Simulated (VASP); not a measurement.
# Al2Zn (P-3m1) in VASP: notebook, part 2 of 2

VASP 6.6.1. The steps go on from the part before.

**3. Single point, PBEsol**

INCAR

```
SYSTEM = Al2Zn
PREC = Accurate
ENCUT = 520
EDIFF = 1E-6
ISMEAR = 0
SIGMA = 0.15
LREAL = .FALSE.
LASPH = .TRUE.
NELM = 60
ALGO = Fast
ISIF = 2
LWAVE = .FALSE.
LCHARG = .FALSE.
GGA = PS
NBANDS = 16
```

KPOINTS

```
regular mesh
0
G
  18 18 6
  0 0 0
```

POSCAR

```
Al2Zn
1.0
    2.7947723337      0.0000000000      0.0000000000
   -1.3973861669      2.4203438388      0.0000000000
    0.0000000000      0.0000000000      6.9148254767
Al Zn
2 1
Direct
    0.3333333333      0.6666666667      0.3411309415
    0.6666666667      0.3333333333      0.6588690585
    0.0000000000      0.0000000000      0.0000000000
```

Potentials or basis: VASP PAW PBE potentials, release 64 (Al, Zn).

Started as:

```bash
$ cat potpaw_PBE.64/Al/POTCAR potpaw_PBE.64/Zn/POTCAR > POTCAR
$ mpirun -np 1 vasp_std > vasp.out
```

Run time: 56 s. Hardware: 1 thread of Intel Xeon 6975P-C (Granite Rapids), shared host; peak memory 0.28 GiB.

It converged, with:

```
Free energy            : -9.6631 eV
Pressure               : 0.7 GPa
Largest force          : 0.710 eV/Å
Band gap on the k mesh : none (metal or under the smearing width)
```

Forces on the atoms (eV/Å):
```
Al   0.000  0.000 -0.710
Al   0.000  0.000  0.710
Zn   0.000  0.000  0.000
```

Stress tensor (GPa, compression positive):
```
0.65 0.00 0.00
0.00 0.65 0.00
0.00 0.00 0.84
```

Levels at points of the mesh, in eV from the Fermi level:
| k point | band 6 | band 7 | band 8 | band 9 | band 10 | band 11 | band 12 | band 13 |
| --- | --- | --- | --- | --- | --- | --- | --- | --- |
| (0.00, 0.00, 0.00) | -7.30 | -7.20 | -7.20 | 1.13 | 1.51 | 11.69 | 11.69 | 11.72 |
| (0.50, 0.00, 0.00) | -4.99 | -4.76 | -2.32 | -1.67 | -1.19 | -0.55 | 6.32 | 6.42 |
| (0.00, 0.00, 0.50) | -7.20 | -7.20 | -4.27 | -3.60 | 7.31 | 8.30 | 11.74 | 11.74 |
| (0.50, 0.00, 0.50) | -4.78 | -4.51 | -3.45 | -2.96 | 1.69 | 2.16 | 2.45 | 2.76 |

Caveat: the PAW data sets were made with another functional, which shifts forces and pressure a little.

**4. Single point, PBEsol**

INCAR

```
SYSTEM = Al2Zn
  ALGO = Fast
  EDIFF = 1E-7
  ENCUT = 520
  GGA = PS
  ISIF = 2
  ISMEAR = 0
  LASPH = .True.
  LCHARG = .False.
  LREAL = .False.
  LWAVE = .False.
  NBANDS = 16
  NELM = 80
  PREC = Accurate
  SIGMA = 0.15
```

KPOINTS

```
k-points
0
Gamma
  18 18 6
  0 0 0
```

POSCAR

```
Al2Zn
1.0
    2.7353070353      0.0000000000      0.0000000000
   -1.3676535177      2.3688453797      0.0000000000
    0.0000000000      0.0000000000      7.2187487970
Al Zn
2 1
Direct
    0.3333333333      0.6666666667      0.3049767391
    0.6666666667      0.3333333333      0.6950232609
    0.0000000000      0.0000000000      0.0000000000
```

Started as:

```bash
$ cat potpaw_PBE.64/Al/POTCAR potpaw_PBE.64/Zn/POTCAR > POTCAR
$ mpirun -np 1 vasp_std > vasp.out
```

It took 71 s on 1 thread of Intel Xeon 6975P-C (Granite Rapids), shared host; peak memory 0.26 GiB.

The run converged. Its results:

```
Free energy            : -9.5202 eV
Pressure               : 3.0 GPa
Largest force          : 0.825 eV/Å
Band gap on the k mesh : none (metal or under the smearing width)
```

Forces on the atoms (eV/Å):
```
Al   0.000  0.000  0.825
Al   0.000  0.000 -0.825
Zn   0.000  0.000  0.000
```

Stress tensor (GPa, compression positive):
```
4.18 0.00 0.00
0.00 4.18 0.00
0.00 0.00 0.69
```

Levels at points of the mesh, in eV from the Fermi level:
| k point | band 5 | band 6 | band 7 | band 8 | band 9 | band 10 | band 11 | band 12 | band 13 | band 14 |
| --- | --- | --- | --- | --- | --- | --- | --- | --- | --- | --- |
| (0.00, 0.00, 0.00) | -7.84 | -7.48 | -7.48 | -7.19 | -0.34 | 1.07 | 12.69 | 12.77 | 12.77 | 13.22 |
| (0.50, 0.00, 0.00) | -7.17 | -4.59 | -4.20 | -2.92 | -1.39 | -1.32 | -0.37 | 5.62 | 6.46 | 6.66 |
| (0.00, 0.00, 0.50) | -7.84 | -7.48 | -7.48 | -4.54 | -4.40 | 6.06 | 6.71 | 13.21 | 13.21 | 13.36 |
| (0.50, 0.00, 0.50) | -7.17 | -4.24 | -3.91 | -3.66 | -3.07 | 1.58 | 1.80 | 1.97 | 2.74 | 7.83 |

Caveat: the PAW data sets were made with another functional, which shifts forces and pressure a little.

**5. Single point, PBEsol**

INCAR

```
ALGO = Fast ; EDIFF = 1E-6
ENCUT = 520 ; GGA = PS
ISIF = 2 ; ISMEAR = 0
LASPH = True ; LCHARG = False
LREAL = False ; LWAVE = False
NBANDS = 16 ; NELM = 80
PREC = Accurate ; SIGMA = 0.15
```

KPOINTS

```
k-points
0
Gamma
  18 18 6
```

POSCAR

```
Al2Zn
1.0
    2.8597709237      0.0000000000      0.0000000000
   -1.4298854619      2.4766342689      0.0000000000
    0.0000000000      0.0000000000      6.6040689940
Al Zn
2 1
Direct
    0.3333333333      0.6666666667      0.3049767391
    0.6666666667      0.3333333333      0.6950232609
    0.0000000000      0.0000000000      0.0000000000
```

Potentials or basis: VASP PAW PBE potentials, release 64 (Al, Zn).

Started as:

```bash
$ cat potpaw_PBE.64/Al/POTCAR potpaw_PBE.64/Zn/POTCAR > POTCAR
$ mpirun -np 1 vasp_std > vasp.out
```

OUTCAR:

```text
EDIFF = 1E-6
   ENCUT = 520
   GGA = PS
   ISIF = 2
   ISMEAR = 0
   LASPH = True
   LREAL = False
   NELM = 80
   PREC = Accurate

 ion  position               nearest neighbor table
   1  0.333  0.667  0.305-   3 2.60   3 2.60   3 2.60   2 3.06   2 3.06   2 3.06
   2  0.667  0.333  0.695-   3 2.60   3 2.60   3 2.60   1 3.06   1 3.06   1 3.06
   3  0.000  0.000  0.000-   1 2.60   2 2.60   2 2.60   1 2.60   2 2.60   1 2.60

  LATTYP: Found a hexagonal cell.
 ALAT       =     2.8597709237
[... 636 lines left out ...]
      4      -1.1085      2.00000
      5      -0.7826      2.00000
      6       0.8673      2.00000
[... 8 lines left out ...]
     15      13.6682      0.00000
     16      14.5673      0.00000

 [... further k-points ...]
[... 5 lines left out ...]
  --------------------------------------------------------------------------------------
  -------------------------------------------------------------------------------------
  Total        0.4892981      0.4892981      1.3416896     -0.0000000      0.0000000     -0.0000000
  in kB       16.7602064     16.7602064     45.9576602     -0.0000000      0.0000000     -0.0000000
  external PRESSURE =      26.4926910 kB  Pullay stress =       0.0000000 kB

 VOLUME and BASIS-vectors are now :
 -----------------------------------------------------------------------------
  energy-cutoff  :      520.00
  volume of cell :       46.77
      direct lattice vectors                 reciprocal lattice vectors
     2.859770924  0.000000000  0.000000000     0.349678358  0.201886894  0.000000000
    -1.429885462  2.476634269  0.000000000     0.000000000  0.403773788  0.000000000
     0.000000000  0.000000000  6.604068994     0.000000000  0.000000000  0.151421798

 POSITION                                       TOTAL-FORCE (eV/Angst)
 -----------------------------------------------------------------------------------
     -0.00000      1.65109      2.01409        -0.000000      0.000000      1.211326
      1.42989      0.82554      4.58998         0.000000     -0.000000     -1.211326
      0.00000      0.00000      0.00000         0.000000      0.000000     -0.000000
 -----------------------------------------------------------------------------------
    total drift:                               -0.000000     -0.000000      0.000000

  FREE ENERGIE OF THE ION-ELECTRON SYSTEM (eV)
  ---------------------------------------------------
  free  energy   TOTEN  =        -9.5130280669 eV

  energy  without entropy=       -9.5016834570  energy(sigma->0) =       -9.50735576
```

Run time: 55 s. Hardware: 1 thread of Intel Xeon 6975P-C (Granite Rapids), shared host; peak memory 0.27 GiB.

Results:

```yaml
Free_energy: -9.5130 eV
Pressure: 2.6 GPa
Largest_force: 1.211 eV/Å
Band_gap_on_the_k_mesh: none (metal or under the smearing width)
```

Forces on the atoms (eV/Å):
```
Al   0.000  0.000  1.211
Al   0.000  0.000 -1.211
Zn   0.000  0.000  0.000
```

Caveat: the PAW data sets were made with another functional, which shifts forces and pressure a little.

**6. The runs side by side**

```tsv
cell	further INCAR settings	gap on the mesh (eV)	pressure (GPa)	largest force (eV/Å)
shift of Al1 along [0 0 1], its symmetry partners moved alike: -0.083 Å in the relaxed cell; c/a of the conventional cell at fixed volume 2.1443	ALGO = Fast; EDIFF = 1e-07; NBANDS = 16	none	1.8	0.71
shift of Al1 along [0 0 1], its symmetry partners moved alike: +0.083 Å in the relaxed cell; c/a of the conventional cell at fixed volume 2.4742	ALGO = Fast; EDIFF = 1e-06; NBANDS = 16	none	0.7	0.71
shift of Al1 along [0 0 1], its symmetry partners moved alike: -0.167 Å in the relaxed cell; c/a of the conventional cell at fixed volume 2.6391	ALGO = Fast; EDIFF = 1e-07; NBANDS = 16	none	3.0	0.83
shift of Al1 along [0 0 1], its symmetry partners moved alike: -0.167 Å in the relaxed cell; c/a of the conventional cell at fixed volume 2.3093	ALGO = Fast; EDIFF = 1e-06; NBANDS = 16	none	2.6	1.21
```

Alike in all rows: task single point; level PBEsol; potentials or basis VASP PAW PBE potentials, release 64 (Al, Zn); no spin polarisation; k mesh 18 × 18 × 6; cutoff (eV) 520; smearing gaussian 0.15 eV.

Caveats: the PAW data sets were made with another functional, which shifts forces and pressure a little.

Total energies depend on the potentials used, so only differences within one code and one set of settings carry meaning.
